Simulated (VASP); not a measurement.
# PdS2 (Pbca) in VASP: single point with r2SCAN

Aim: the single point of PdS2 with r2SCAN.

Everything below comes from runs of VASP 6.6.1. Logs are shortened: lines on timing, memory, paths and dates and some standing lists are left out, and cuts for length are marked.

### 1 The cell of the first run

The structure is orthorhombic, space group Pbca (No. 61). Conventional cell: a = 5.460 Å, b = 5.541 Å, c = 7.531 Å, α = 90.00°, β = 90.00°, γ = 90.00°. Pd (site symmetry -1) has 4 S at 2.30 Å within 3.0 Å. Within 2.7 Å of S (site symmetry 1) lie 1 S at 2.04 Å and 2 Pd at 2.30 Å.

### 2 Single point, r2SCAN

POSCAR

```
PdS2
1.0
    5.4600000000      0.0000000000      0.0000000000
    0.0000000000      5.5410000000      0.0000000000
    0.0000000000      0.0000000000      7.5310000000
Pd S
4 8
Direct
    0.0000000000      0.0000000000      0.0000000000
    0.5000000000      0.0000000000      0.5000000000
    0.5000000000      0.5000000000      0.0000000000
    0.0000000000      0.5000000000      0.5000000000
    0.1070000000      0.1120000000      0.4250000000
    0.3930000000      0.8880000000      0.9250000000
    0.6070000000      0.3880000000      0.5750000000
    0.8930000000      0.6120000000      0.0750000000
    0.8930000000      0.8880000000      0.5750000000
    0.6070000000      0.1120000000      0.0750000000
    0.3930000000      0.6120000000      0.4250000000
    0.1070000000      0.3880000000      0.9250000000
```

INCAR.step1

```
SYSTEM = PdS2
ALGO = Normal
EDIFF = 1E-4
ENCUT = 520
GGA = PE
ISMEAR = 0
LASPH = .TRUE.
LCHARG = .FALSE.
LREAL = .FALSE.
LWAVE = .TRUE.
NBANDS = 56
NELM = 100
PREC = Accurate
SIGMA = 0.1
```

INCAR.step2

```
SYSTEM = PdS2
ALGO = Normal
EDIFF = 1E-7
ENCUT = 520
ISIF = 2
ISMEAR = 0
ISTART = 1
LASPH = .TRUE.
LCHARG = .FALSE.
LMIXTAU = .TRUE.
LREAL = .FALSE.
LWAVE = .FALSE.
METAGGA = R2SCAN
NBANDS = 56
NELM = 100
PREC = Accurate
SIGMA = 0.1
```

KPOINTS

```
k-points
0
G
  4 4 4
  0 0 0
```

Potentials or basis: VASP PAW PBE potentials, release 64 (Pd, S).

Run with:

```console
$ cat potpaw_PBE.64/Pd/POTCAR potpaw_PBE.64/S/POTCAR > POTCAR
$ cp INCAR.step1 INCAR
$ mpirun -np 1 vasp_std > vasp.out
$ cp INCAR.step2 INCAR
$ mpirun -np 1 vasp_std > vasp.out
```

OUTCAR:

```text
SYSTEM = PdS2
   EDIFF = 1E-7
   ENCUT = 520
   ISIF = 2
   ISMEAR = 0
   ISTART = 1
   LASPH = .TRUE.
   LREAL = .FALSE.
   METAGGA = R2SCAN
   NELM = 100
   PREC = Accurate

 ion  position               nearest neighbor table
   1  0.000  0.000  0.000-   8 2.30  12 2.30  10 2.30   6 2.30
   2  0.500  0.000  0.500-   7 2.30  11 2.30   9 2.30   5 2.30
   3  0.500  0.500  0.000-   6 2.30  10 2.30   8 2.30  12 2.30
   4  0.000  0.500  0.500-   5 2.30   9 2.30   7 2.30  11 2.30
   5  0.107  0.112  0.425-   9 2.04   4 2.30   2 2.30
   6  0.393  0.888  0.925-  10 2.04   3 2.30   1 2.30
   7  0.607  0.388  0.575-  11 2.04   2 2.30   4 2.30
   8  0.893  0.612  0.075-  12 2.04   1 2.30   3 2.30
   9  0.893  0.888  0.575-   5 2.04   4 2.30   2 2.30
  10  0.607  0.112  0.075-   6 2.04   3 2.30   1 2.30
  11  0.393  0.612  0.425-   7 2.04   2 2.30   4 2.30
  12  0.107  0.388  0.925-   8 2.04   1 2.30   3 2.30

  LATTYP: Found a simple orthorhombic cell.
 ALAT       =     5.4600000000
 B/A-ratio  =     1.0148351648
 C/A-ratio  =     1.3793040293

  Lattice vectors:

 A1 = (   5.4600000000,   0.0000000000,   0.0000000000)
 A2 = (   0.0000000000,   5.5410000000,   0.0000000000)
 A3 = (   0.0000000000,   0.0000000000,   7.5310000000)

Analysis of symmetry for initial positions (statically):
=====================================================================
 Subroutine PRICEL returns:
 Original cell was already a primitive cell.

 Routine SETGRP: Setting up the symmetry group for a
 simple orthorhombic supercell.

 Subroutine GETGRP returns: Found  8 space group operations
 (whereof  2 operations were pure point group operations)
 out of a pool of  8 trial point group operations.

The static configuration has the point symmetry S_2 .
 The point group associated with its full space group is D_2h.

Analysis of symmetry for dynamics (positions and initial velocities):
=====================================================================
 Subroutine PRICEL returns:
 Original cell was already a primitive cell.

 Routine SETGRP: Setting up the symmetry group for a
 simple orthorhombic supercell.

 Subroutine GETGRP returns: Found  8 space group operations
 (whereof  2 operations were pure point group operations)
 out of a pool of  8 trial point group operations.

The dynamic configuration has the point symmetry S_2 .
[... 123 lines left out ...]
   NSW    =      0    number of steps for IOM
   IBRION =     -1    ionic relax: 0-MD 1-quasi-New 2-CG
   NFREE  =      0    steps in history (QN), initial steepest desc. (CG)
   ISIF   =      2    stress and relaxation
   ISYM   =      2    0-nonsym 1-usesym 2-fastsym
   POTIM  = 0.5000    time-step for ionic-motion
   TEBEG  =    0.0;   TEEND  =   0.0 temperature during run
   PSTRESS=    0.0 pullay stress
   NELECT =      88.0000    total number of electrons
   NUPDOWN=      -1.0000    fix difference up-down
   EMIN   =  10.00;   EMAX   =-10.00  energy-range for DOS
   EFERMI =   0.00;   METHOD = LEGACY
   ISMEAR =     0;   SIGMA  =   0.10  broadening in eV -4-tet -1-fermi 0-gaus
   EFERMI_NEDOS =   21; number of points for ismear=-14 and -15
   IALGO  =     38    algorithm
   IMIX   =      4    mixing-type and parameters
     AMIX     =   0.40;   BMIX     =  1.00
     AMIX_MAG =   1.60;   BMIX_MAG =  1.00
  volume/ion in A,a.u.               =      18.99       128.13
  Fermi-wavevector in a.u.,A,eV,Ry     =   1.192224  2.252977 19.339299  1.421398
  Thomas-Fermi vector in A             =   2.328267
   LORBIT       =      0    0 simple, 1 ext, 2 COOP (PROOUT), +10 PAW based schemes
   METAGGA = R2SCAN    functional components
   LHFCALC =     F    Hartree Fock is set to
   AEXX    =    0.0000 exact exchange contribution
   IVDW    =     0    specifies the selected vdW correction
   LEPSILON=     F    determine dielectric tensor
   LRPA    =     F    only Hartree local field effects (RPA)
 non-spin polarized calculation
 Gauss-broadening in eV      SIGMA  =   0.10
  energy-cutoff  :      520.00
  volume of cell :      227.84
 maximum number of plane-waves:      6168
 NGX is ok and might be reduce to    42
   NGX = 21   NGY = 21   NGZ = 29

 number of electron      87.9999996 magnetization

 Free energy of the ion-electron system (eV)
  ---------------------------------------------------
  ext. energy  EPLUGINS =         0.00000000
  ---------------------------------------------------
  free energy    TOTEN  =      -159.97578180 eV

  energy without entropy =     -159.97228802  energy(sigma->0) =     -159.97403491

 E-fermi :   6.4497     XC(G=0): -10.8740

 val. band max:        6.4479682297   @ k =   0.0000   0.0000   0.0000
 cond. band min:       6.5608950115   @ k =   0.5000   0.5000   0.0000
 fundamental gap:      0.1129267817
 Fermi energy:         6.4497128852

 k-point     1 :       0.0000    0.0000    0.0000
  band No.  band energies     occupation
      1     -11.3488      2.00000
      2     -11.0924      2.00000
      3     -10.3689      2.00000
      4     -10.3571      2.00000
      5      -6.5114      2.00000
      6      -6.3140      2.00000
[... 1405 lines left out ...]
     55      11.4062      0.00000
     56      11.4062      0.00000

 [... further k-points ...]
[... 5 lines left out ...]
  --------------------------------------------------------------------------------------
  -------------------------------------------------------------------------------------
  Total        7.5108722      7.2258975      4.0710342      0.0000000      0.0000000      0.0000000
  in kB       52.8162443     50.8123099     28.6273989      0.0000000      0.0000000      0.0000000
  external PRESSURE =      44.0853177 kB  Pullay stress =       0.0000000 kB

 VOLUME and BASIS-vectors are now :
 -----------------------------------------------------------------------------
  energy-cutoff  :      520.00
  volume of cell :      227.84
      direct lattice vectors                 reciprocal lattice vectors
     5.460000000  0.000000000  0.000000000     0.183150183  0.000000000  0.000000000
     0.000000000  5.541000000  0.000000000     0.000000000  0.180472839  0.000000000
     0.000000000  0.000000000  7.531000000     0.000000000  0.000000000  0.132784491

 POSITION                                       TOTAL-FORCE (eV/Angst)
 -----------------------------------------------------------------------------------
      0.00000      0.00000      0.00000         0.000000     -0.000000      0.000000
      2.73000      0.00000      3.76550         0.000000     -0.000000      0.000000
      2.73000      2.77050      0.00000         0.000000     -0.000000      0.000000
      0.00000      2.77050      3.76550         0.000000     -0.000000      0.000000
      0.58422      0.62059      3.20067         0.096932      0.089415     -0.573957
      2.14578      4.92041      6.96617        -0.096932     -0.089415     -0.573957
      3.31422      2.14991      4.33033         0.096932     -0.089415      0.573957
      4.87578      3.39109      0.56483        -0.096932      0.089415      0.573957
      4.87578      4.92041      4.33033        -0.096932     -0.089415      0.573957
      3.31422      0.62059      0.56483         0.096932      0.089415      0.573957
      2.14578      3.39109      3.20067        -0.096932      0.089415     -0.573957
      0.58422      2.14991      6.96617         0.096932     -0.089415     -0.573957
 -----------------------------------------------------------------------------------
    total drift:                                0.000000      0.000000     -0.000000

  FREE ENERGIE OF THE ION-ELECTRON SYSTEM (eV)
  ---------------------------------------------------
  free  energy   TOTEN  =      -159.9757817990 eV

  energy  without entropy=     -159.9722880193  energy(sigma->0) =     -159.97403491
```

It took 22 min on 1 thread of Intel Xeon 8259CL, shared host; peak memory 0.5 GiB.

Results:

```yaml
Free_energy: -159.9758 eV
Pressure: 4.4 GPa
Largest_force: 0.589 eV/Å
Band_gap_on_the_k_mesh: 0.11 eV (least direct gap 1.09 eV)
```

Forces on the atoms (eV/Å):
```
Pd   0.000  0.000  0.000
Pd   0.000  0.000  0.000
Pd   0.000  0.000  0.000
Pd   0.000  0.000  0.000
S    0.097  0.089 -0.574
S   -0.097 -0.089 -0.574
S    0.097 -0.089  0.574
S   -0.097  0.089  0.574
S   -0.097 -0.089  0.574
S    0.097  0.089  0.574
S   -0.097  0.089 -0.574
S    0.097 -0.089 -0.574
```

Stress tensor (GPa, compression positive):
```
5.28 0.00 0.00
0.00 5.08 0.00
0.00 0.00 2.86
```

Levels at points of the mesh, in eV from the valence-band top:
```csv
k point,band 41,band 42,band 43,band 44,band 45,band 46,band 47,band 48
"(0.00, 0.00, 0.00)",-1.43,-1.30,-1.25,0.00,1.27,1.39,1.67,2.12
"(0.50, 0.00, 0.00)",-0.92,-0.92,-0.83,-0.83,0.88,0.88,0.94,0.94
"(0.00, 0.50, 0.00)",-1.02,-1.02,-0.83,-0.83,0.88,0.88,1.02,1.02
"(0.50, 0.50, 0.00)",-1.29,-1.29,-1.29,-1.29,0.11,0.11,0.11,0.11
"(0.00, 0.00, 0.50)",-1.66,-1.66,-1.12,-1.12,0.99,0.99,1.97,1.97
"(0.50, 0.00, 0.50)",-1.27,-1.27,-1.27,-1.27,0.77,0.77,0.77,0.77
"(0.00, 0.50, 0.50)",-1.45,-1.45,-1.45,-1.45,0.79,0.79,0.79,0.79
"(0.50, 0.50, 0.50)",-2.08,-2.08,-2.08,-2.08,0.16,0.16,0.16,0.16
```

Caveat: the cell stands under pressure; the PAW data sets were made with another functional, which shifts forces and pressure a little.
